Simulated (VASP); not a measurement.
# Li3Au (I4/mmm) in VASP: further runs

Li3Au is run at these levels: PBEsol; tasks: single point.

All numbers are computed with VASP 6.6.1; they aren't measurements. Logs are shortened: lines on timing, memory, paths and dates and some standing lists are left out, and cuts for length are marked.

## Step 1: The cell of the first run

It takes space group I4/mmm (No. 139, tetragonal). Conventional cell: a = 4.501 Å, b = 4.501 Å, c = 6.302 Å, α = 90.00°, β = 90.00°, γ = 90.00°. Within 3.6 Å of Li (site symmetry -4m2) lie 10 Li at 2.75 to 3.18 Å and 4 Au at 2.75 Å. Within 3.6 Å of Li (site symmetry 4/mmm) lie 8 Li at 2.75 Å and 6 Au at 3.15 to 3.18 Å. Within 3.6 Å of Au (site symmetry 4/mmm) lie 14 Li at 2.75 to 3.18 Å.

## Step 2: Single point, PBEsol (equal xx and yy strain of +1 %)

File INCAR:

```
SYSTEM = Li3Au
  PREC = Accurate
  ENCUT = 520
  EDIFF = 1E-6
  ISMEAR = -1
  SIGMA = 0.03
  LREAL = .False.
  LASPH = .True.
  NELM = 100
  ALGO = Normal
  ISIF = 2
  LWAVE = .False.
  LCHARG = .False.
  GGA = PS
  NBANDS = 18
```

File KPOINTS:

```
regular mesh
0
Gamma
  10 10 10
  0 0 0
```

File POSCAR:

```
Li3Au
1.0
    0.0000000000      3.1825100000      3.1510000000
    3.1825100000      0.0000000000      3.1510000000
    3.1825100000      3.1825100000      0.0000000000
Li Au
3 1
Direct
    0.2500000000      0.2500000000      0.2500000000
    0.7500000000      0.7500000000      0.7500000000
    0.5000000000      0.5000000000      0.5000000000
    0.0000000000      0.0000000000      0.0000000000
```

Potentials or basis: VASP PAW PBE potentials, release 64 (Li_sv, Au).

Launch:

```sh
$ cat potpaw_PBE.64/Li_sv/POTCAR potpaw_PBE.64/Au/POTCAR > POTCAR
$ mpirun -np 1 vasp_std > vasp.out
```

OUTCAR:

```text
SYSTEM = Li3Au
   PREC = Accurate
   ENCUT = 520
   EDIFF = 1E-6
   ISMEAR = -1
   LREAL = .False.
   LASPH = .True.
   NELM = 100
   ISIF = 2
   GGA = PS

 ion  position               nearest neighbor table
   1  0.250  0.250  0.250-   4 2.75   4 2.75   4 2.75   4 2.75
   2  0.750  0.750  0.750-   4 2.75   4 2.75   4 2.75   4 2.75
   3  0.500  0.500  0.500-
   4  0.000  0.000  0.000-   2 2.75   1 2.75   2 2.75   1 2.75   2 2.75   2 2.75   1 2.75   1 2.75

  LATTYP: Found a body centered tetragonal cell.
 ALAT       =     4.5007488044
 C/A-ratio  =     1.4002114479

  Lattice vectors:

 A1 = (   0.0000000000,  -3.1825100000,  -3.1510000000)
 A2 = (   0.0000000000,   3.1825100000,  -3.1510000000)
 A3 = (   3.1825100000,   0.0000000000,   3.1510000000)

Analysis of symmetry for initial positions (statically):
=====================================================================
 Subroutine PRICEL returns:
 Original cell was already a primitive cell.

 Routine SETGRP: Setting up the symmetry group for a
 body centered tetragonal supercell.

 Subroutine GETGRP returns: Found 16 space group operations
 (whereof 16 operations were pure point group operations)
 out of a pool of 16 trial point group operations.

The static configuration has the point symmetry D_4h.

Analysis of symmetry for dynamics (positions and initial velocities):
=====================================================================
 Subroutine PRICEL returns:
 Original cell was already a primitive cell.

 Routine SETGRP: Setting up the symmetry group for a
 body centered tetragonal supercell.

 Subroutine GETGRP returns: Found 16 space group operations
 (whereof 16 operations were pure point group operations)
 out of a pool of 16 trial point group operations.

The dynamic configuration has the point symmetry D_4h.

 Subroutine INISYM returns: Found 16 space group operations
 (whereof 16 operations are pure point group operations),
 and found     1 'primitive' translations

----------------------------------------------------------------------------------------

                                     Primitive cell

  volume of cell :      63.8290

  direct lattice vectors                    reciprocal lattice vectors
     0.000000000  3.182510000  3.151000000    -0.157108697  0.157108697  0.158679784
     3.182510000  0.000000000  3.151000000     0.157108697 -0.157108697  0.158679784
     3.182510000  3.182510000  0.000000000     0.157108697  0.157108697 -0.158679784

  length of vectors
     4.478523295  4.478523295  4.500748804     0.273030327  0.273030327  0.273030327

  position of ions in fractional coordinates (direct lattice)
     0.250000000  0.250000000  0.250000000
     0.750000000  0.750000000  0.750000000
     0.500000000  0.500000000  0.500000000
     0.000000000  0.000000000  0.000000000

  ion indices of the primitive-cell ions
   primitive index   ion index
                 1           1
                 2           2
                 3           3
                 4           4

----------------------------------------------------------------------------------------

 KPOINTS: regular mesh

Automatic generation of k-mesh.
 Grid dimensions read from file:
 generate k-points for:   10   10   10

 Generating k-lattice:

  Cartesian coordinates                     Fractional coordinates (reciprocal lattice)
    -0.015710870  0.015710870  0.015867978     0.100000000  0.000000000  0.000000000
     0.015710870 -0.015710870  0.015867978     0.000000000  0.100000000  0.000000000
     0.015710870  0.015710870 -0.015867978    -0.000000000 -0.000000000  0.100000000

  Length of vectors
     0.027303033  0.027303033  0.027303033

  Shift w.r.t. Gamma in fractional coordinates (k-lattice)
     0.000000000  0.000000000  0.000000000

 Subroutine IBZKPT returns following result:
 ===========================================

 Found    102 irreducible k-points:

 Following reciprocal coordinates:
            Coordinates               Weight
  0.000000  0.000000  0.000000      1.000000
  0.100000  0.000000  0.000000      8.000000
  0.200000  0.000000  0.000000      8.000000
  0.300000  0.000000  0.000000      8.000000
  0.400000  0.000000  0.000000      8.000000
  0.500000  0.000000  0.000000      4.000000
[... 16 lines left out ...]
  0.300000  0.300000  0.000000      2.000000
  0.400000  0.300000  0.000000      8.000000
 [... further k-points ...]
   k-points           NKPTS =    102   k-points in BZ     NKDIM =    102   number of bands    NBANDS=     18
   number of dos      NEDOS =    301   number of ions     NIONS =      4
   total plane-waves  NPLWV =  46656
   dimension x,y,z NGX =    36 NGY =   36 NGZ =   36
   dimension x,y,z NGXF=    72 NGYF=   72 NGZF=   72
   ions per type =               3   1
   NGX,Y,Z   is equivalent  to a cutoff of  13.36, 13.36, 13.30 a.u.
   NGXF,Y,Z  is equivalent  to a cutoff of  26.73, 26.73, 26.59 a.u.
 SYSTEM =  Li3Au
   PREC   = accura    normal or accurate (medium, high low for compatibility)
   ISTART =      0    job   : 0-new  1-cont  2-samecut
   ICHARG =      2    charge: 1-file 2-atom 10-const
   ISPIN  =      1    spin polarized calculation?
   LNONCOLLINEAR =      F non collinear calculations
   LSORBIT =      F    spin-orbit coupling
   LASPH  =      T    aspherical Exc in radial PAW
   ENCUT  =  520.0 eV  38.22 Ry    6.18 a.u.   8.33  8.33  8.37*2*pi/ulx,y,z
   NELM   =    100;   NELMIN=  2; NELMDL= -5     # of ELM steps
   EDIFF  = 0.1E-05   stopping-criterion for ELM
   LREAL  =      F    real-space projection
   EDIFFG = 0.1E-04   stopping-criterion for IOM
   NSW    =      0    number of steps for IOM
   IBRION =     -1    ionic relax: 0-MD 1-quasi-New 2-CG
   NFREE  =      0    steps in history (QN), initial steepest desc. (CG)
   ISIF   =      2    stress and relaxation
   ISYM   =      2    0-nonsym 1-usesym 2-fastsym
   POTIM  = 0.5000    time-step for ionic-motion
   TEBEG  =    0.0;   TEEND  =   0.0 temperature during run
   PSTRESS=    0.0 pullay stress
   NELECT =      20.0000    total number of electrons
   NUPDOWN=      -1.0000    fix difference up-down
   EMIN   =  10.00;   EMAX   =-10.00  energy-range for DOS
   EFERMI =   0.00;   METHOD = LEGACY
   ISMEAR =    -1;   SIGMA  =   0.03  broadening in eV -4-tet -1-fermi 0-gaus
[... 25 lines left out ...]
  ---------------------------------------------------
  ext. energy  EPLUGINS =         0.00000000
  ---------------------------------------------------
  free energy    TOTEN  =       -11.28097470 eV

  energy without entropy =      -11.27815915  energy(sigma->0) =      -11.27956692

 E-fermi :   3.3920     XC(G=0):  -9.1059

 val. band max:        3.3682590093   @ k =  -0.1000   0.5000   0.4000
 cond. band min:       3.4035488133   @ k =   0.5000  -0.0000   0.4000
 fundamental gap:      0.0352898040
 Fermi energy:         3.3919571783

 k-point     1 :       0.0000    0.0000    0.0000
  band No.  band energies     occupation
      1     -42.4002      2.00000
      2     -41.8139      2.00000
      3     -41.8014      2.00000
      4      -2.5005      2.00000
      5      -1.0096      2.00000
      6      -1.0096      2.00000
[... 10 lines left out ...]
     17       9.9433      0.00000
     18      10.2138      0.00000

 k-point     2 :       0.1000    0.0000    0.0000
  band No.  band energies     occupation
      1     -42.4001      2.00000
      2     -41.8137      2.00000
      3     -41.8017      2.00000
      4      -2.4124      2.00000
      5      -1.0007      2.00000
      6      -0.9907      2.00000
[... 10 lines left out ...]
     17       9.8785      0.00000
     18      10.0685      0.00000

 k-point     3 :       0.2000    0.0000    0.0000
  band No.  band energies     occupation
      1     -42.3998      2.00000
      2     -41.8129      2.00000
      3     -41.8027      2.00000
      4      -2.1633      2.00000
      5      -0.9644      2.00000
      6      -0.9544      2.00000
[... 10 lines left out ...]
     17      10.4142      0.00000
     18      10.4725      0.00000

 k-point     4 :       0.3000    0.0000    0.0000
  band No.  band energies     occupation
      1     -42.3993      2.00000
      2     -41.8116      2.00000
      3     -41.8041      2.00000
      4      -1.8237      2.00000
      5      -0.9464      2.00000
      6      -0.9388      2.00000
[... 10 lines left out ...]
     17      11.5076      0.00000
     18      11.5874      0.00000

 k-point     5 :       0.4000    0.0000    0.0000
  band No.  band energies     occupation
      1     -42.3990      2.00000
      2     -41.8099      2.00000
      3     -41.8059      2.00000
      4      -1.5688      2.00000
      5      -0.9657      2.00000
      6      -0.9571      2.00000
[... 10 lines left out ...]
     17      12.8198      0.00000
     18      12.9135      0.00000

 k-point     6 :       0.5000    0.0000    0.0000
  band No.  band energies     occupation
      1     -42.3989      2.00000
      2     -41.8082      2.00000
      3     -41.8076      2.00000
      4      -1.4946      2.00000
      5      -0.9767      2.00000
      6      -0.9679      2.00000
[... 10 lines left out ...]
     17      13.8752      0.00000
     18      13.9809      0.00000

 k-point     7 :       0.1000    0.1000    0.0000
  band No.  band energies     occupation
      1     -42.4000      2.00000
      2     -41.8136      2.00000
      3     -41.8018      2.00000
      4      -2.3810      2.00000
      5      -1.0041      2.00000
      6      -0.9785      2.00000
[... 10 lines left out ...]
     17      10.6376      0.00000
     18      10.6376      0.00000

 k-point     8 :       0.2000    0.1000    0.0000
  band No.  band energies     occupation
      1     -42.3998      2.00000
      2     -41.8129      2.00000
      3     -41.8026      2.00000
      4      -2.1818      2.00000
      5      -0.9928      2.00000
      6      -0.9397      2.00000
[... 10 lines left out ...]
     17      10.8440      0.00000
     18      11.3364      0.00000
[... 229 lines left out ...]
     17      12.6193      0.00000
     18      14.1227      0.00000

 k-point    20 :      -0.4000    0.2000    0.0000
  band No.  band energies     occupation
      1     -42.3988      2.00000
      2     -41.8087      2.00000
      3     -41.8074      2.00000
      4      -1.2507      2.00000
      5      -0.9558      2.00000
      6      -0.8497      2.00000
[... 10 lines left out ...]
     17      12.4400      0.00000
     18      13.3366      0.00000

 k-point    21 :      -0.3000    0.2000    0.0000
  band No.  band energies     occupation
      1     -42.3989      2.00000
      2     -41.8102      2.00000
      3     -41.8058      2.00000
      4      -1.3573      2.00000
      5      -0.9407      2.00000
      6      -0.8348      2.00000
[... 10 lines left out ...]
     17      11.6503      0.00000
     18      13.7974      0.00000

 k-point    22 :      -0.2000    0.2000    0.0000
  band No.  band energies     occupation
      1     -42.3992      2.00000
      2     -41.8115      2.00000
      3     -41.8043      2.00000
      4      -1.6660      2.00000
      5      -0.9282      2.00000
      6      -0.9188      2.00000
[... 10 lines left out ...]
     17      11.1273      0.00000
     18      13.1859      0.00000

 k-point    23 :       0.3000    0.3000    0.0000
  band No.  band energies     occupation
      1     -42.3991      2.00000
      2     -41.8113      2.00000
      3     -41.8045      2.00000
      4      -1.5877      2.00000
      5      -1.0036      2.00000
      6      -0.7519      2.00000
[... 10 lines left out ...]
     17      14.3609      0.00000
     18      14.3859      0.00000

 k-point    24 :       0.4000    0.3000    0.0000
  band No.  band energies     occupation
      1     -42.3988      2.00000
      2     -41.8106      2.00000
      3     -41.8054      2.00000
      4      -1.4002      2.00000
      5      -0.9884      2.00000
      6      -0.7610      2.00000
[... 10 lines left out ...]
     17      14.1634      0.00000
     18      15.1006      0.00000

 [... further k-points ...]
[... 5 lines left out ...]
  --------------------------------------------------------------------------------------
  -------------------------------------------------------------------------------------
  Total       -0.8376131     -0.8376131     -0.8159086      0.0000000      0.0000000     -0.0000000
  in kB      -21.0250030    -21.0250030    -20.4801971      0.0000000      0.0000000     -0.0000000
  external PRESSURE =     -20.8434010 kB  Pullay stress =       0.0000000 kB

 VOLUME and BASIS-vectors are now :
 -----------------------------------------------------------------------------
  energy-cutoff  :      520.00
  volume of cell :       63.83
      direct lattice vectors                 reciprocal lattice vectors
     0.000000000  3.182510000  3.151000000    -0.157108697  0.157108697  0.158679784
     3.182510000  0.000000000  3.151000000     0.157108697 -0.157108697  0.158679784
     3.182510000  3.182510000  0.000000000     0.157108697  0.157108697 -0.158679784

 POSITION                                       TOTAL-FORCE (eV/Angst)
 -----------------------------------------------------------------------------------
      1.59126      1.59126      1.57550        -0.000000     -0.000000     -0.000000
      4.77377      4.77377      4.72650         0.000000      0.000000      0.000000
      3.18251      3.18251      3.15100        -0.000000      0.000000      0.000000
      0.00000      0.00000      0.00000        -0.000000      0.000000      0.000000
 -----------------------------------------------------------------------------------
    total drift:                               -0.000000      0.000000      0.000000

  FREE ENERGIE OF THE ION-ELECTRON SYSTEM (eV)
  ---------------------------------------------------
  free  energy   TOTEN  =       -11.2809746955 eV

  energy  without entropy=      -11.2781591461  energy(sigma->0) =      -11.27956692
```

Run time: 2 min. Hardware: 1 thread of AMD EPYC 7R13 (Zen 3), shared host; peak memory 0.24 GiB.

Results:

* Free energy: -11.2810 eV
* Band gap on the k mesh: zero (band 10 reaches 7.32 eV, above the bottom of band 11 at 2.72 eV)

Levels at points of the mesh, in eV from the Fermi level:
```tsv
k point	band 8	band 9	band 10	band 11	band 12	band 13
(0.00, 0.00, 0.00)	-4.05	-4.04	3.93	3.96	3.96	5.70
(0.50, 0.00, 0.00)	-3.94	-3.56	-2.05	2.93	3.02	4.39
(0.50, 0.50, 0.00)	-3.90	-3.09	-1.29	0.05	0.05	3.69
(0.50, 0.00, 0.50)	-3.90	-3.12	-1.34	0.11	0.11	3.76
```

Caveat: the cell differs from its parent crystal (equal xx and yy strain of +1 %); the cutoff is under 1.25 times the usual one of these potentials, so pressure, stress and relaxed cells hold a basis-set (Pulay) error; the PAW data sets were made with another functional, which shifts forces and pressure a little; spin-orbit coupling is left out, which moves the levels of the heavy elements.

## Step 3: Single point, PBEsol (equal xx and yy strain of +2 %)

File INCAR:

```
ALGO = Normal
EDIFF = 1E-7
ENCUT = 520
GGA = PS
ISIF = 2
ISMEAR = -1
LASPH = T
LCHARG = T
LELF = T
LREAL = F
LVHAR = T
LWAVE = F
NBANDS = 18
NELM = 80
PREC = Accurate
SIGMA = 0.03
```

File KPOINTS:

```
k-points
0
Gamma
  10 10 10
```

File POSCAR:

```
Li3Au
1.0
    0.0000000000      3.2140200000      3.1510000000
    3.2140200000      0.0000000000      3.1510000000
    3.2140200000      3.2140200000      0.0000000000
Li Au
3 1
Direct
    0.2500000000      0.2500000000      0.2500000000
    0.7500000000      0.7500000000      0.7500000000
    0.5000000000      0.5000000000      0.5000000000
    0.0000000000      0.0000000000      0.0000000000
```

Potentials or basis: VASP PAW PBE potentials, release 64 (Li_sv, Au).

Launch:

```sh
$ cat potpaw_PBE.64/Li_sv/POTCAR potpaw_PBE.64/Au/POTCAR > POTCAR
$ mpirun -np 1 vasp_std > vasp.out
```

It took 2.3 min on 1 thread of AMD EPYC 7R13 (Zen 3), shared host; peak memory 0.24 GiB.

The run converged. Its results:

- Free energy: -11.2635 eV
- Band gap on the k mesh: zero (band 10 reaches 7.14 eV, above the bottom of band 11 at 2.59 eV)

Levels at points of the mesh, in eV from the Fermi level:
```tsv
k point	band 7	band 8	band 9	band 10	band 11	band 12	band 13	band 14
(0.00, 0.00, 0.00)	-4.35	-4.02	-4.01	3.86	3.93	3.93	5.56	5.70
(0.50, 0.00, 0.00)	-3.93	-3.91	-3.54	-2.03	2.86	3.02	4.28	4.41
(0.50, 0.50, 0.00)	-3.92	-3.87	-3.06	-1.25	0.02	0.02	3.55	5.91
(0.50, 0.00, 0.50)	-3.91	-3.88	-3.13	-1.35	0.13	0.14	3.68	6.08
```

Caveat: the cell differs from its parent crystal (equal xx and yy strain of +2 %); the cutoff is under 1.25 times the usual one of these potentials, so pressure, stress and relaxed cells hold a basis-set (Pulay) error; the PAW data sets were made with another functional, which shifts forces and pressure a little; spin-orbit coupling is left out, which moves the levels of the heavy elements.

## Step 4: Single point, PBEsol (zz strain of -2 %)

File INCAR:

```
PREC = Accurate
ENCUT = 520
EDIFF = 1E-6
ISMEAR = -1
SIGMA = 0.03
LREAL = F
LASPH = T
NELM = 80
ALGO = Normal
ISIF = 2
LWAVE = F
LCHARG = F
GGA = PS
NBANDS = 18
```

File KPOINTS:

```
Automatic mesh
0
Gamma
  10 10 10
```

File POSCAR:

```
Li3Au
1.0
    0.0000000000      3.1510000000      3.0879800000
    3.1510000000      0.0000000000      3.0879800000
    3.1510000000      3.1510000000      0.0000000000
Li Au
3 1
Direct
    0.2500000000      0.2500000000      0.2500000000
    0.7500000000      0.7500000000      0.7500000000
    0.5000000000      0.5000000000      0.5000000000
    0.0000000000      0.0000000000      0.0000000000
```

Launch:

```sh
$ cat potpaw_PBE.64/Li_sv/POTCAR potpaw_PBE.64/Au/POTCAR > POTCAR
$ mpirun -np 1 vasp_std > vasp.out
```

It took 76 s on 1 thread of Intel Xeon Platinum 8259CL at 2.50GHz (Skylake/Cascade Lake), shared host; peak memory 0.27 GiB.

Results (log left out):

```yaml
Free_energy: -11.3009 eV
Band_gap_on_the_k_mesh: zero (band 10 reaches 7.63 eV, above the bottom of band 11 at 2.94 eV)
```

Levels at points of the mesh, in eV from the Fermi level:
```
           k point  band 6  band 7  band 8  band 9  band 10  band 11  band 12  band 13  band 14  band 15
(0.00, 0.00, 0.00)   -4.50   -4.49   -4.13   -4.11     4.00     4.07     4.07     5.82     5.97     5.97
(0.50, 0.00, 0.00)   -4.45   -4.02   -4.00   -3.60    -2.09     2.95     3.12     4.49     4.63     6.85
(0.50, 0.50, 0.00)   -4.01   -4.01   -3.96   -3.09    -1.28    -0.02    -0.02     3.86     6.30    10.90
(0.50, 0.00, 0.50)   -4.03   -4.00   -3.97   -3.16    -1.38     0.10     0.10     4.00     6.47    10.72
```

Caveat: the cell differs from its parent crystal (zz strain of -2 %); the cutoff is under 1.25 times the usual one of these potentials, so pressure, stress and relaxed cells hold a basis-set (Pulay) error; the PAW data sets were made with another functional, which shifts forces and pressure a little; spin-orbit coupling is left out, which moves the levels of the heavy elements.

## Step 5: Overview

```csv
cell,gap on the mesh (eV)
"a = 4.479, b = 4.479, c = 4.501 Å, angles 59.8, 59.8, 60.3°, 4 atoms",none
"a = 4.501, b = 4.501, c = 4.545 Å, angles 59.7, 59.7, 60.7°, 4 atoms",none
"a = 4.412, b = 4.412, c = 4.456 Å, angles 59.7, 59.7, 60.7°, 4 atoms",none
```

Alike in all rows: task single point; level PBEsol; potentials or basis VASP PAW PBE potentials, release 64 (Li_sv, Au); no spin polarisation; k mesh 10 × 10 × 10; cutoff (eV) 520; smearing fermi-dirac 0.03 eV.

Caveats: the cutoff is under 1.25 times the usual one of these potentials, so pressure, stress and relaxed cells hold a basis-set (Pulay) error; the PAW data sets were made with another functional, which shifts forces and pressure a little; spin-orbit coupling is left out, which moves the levels of the heavy elements.

Absolute energies hang on the potentials; compare differences alone.
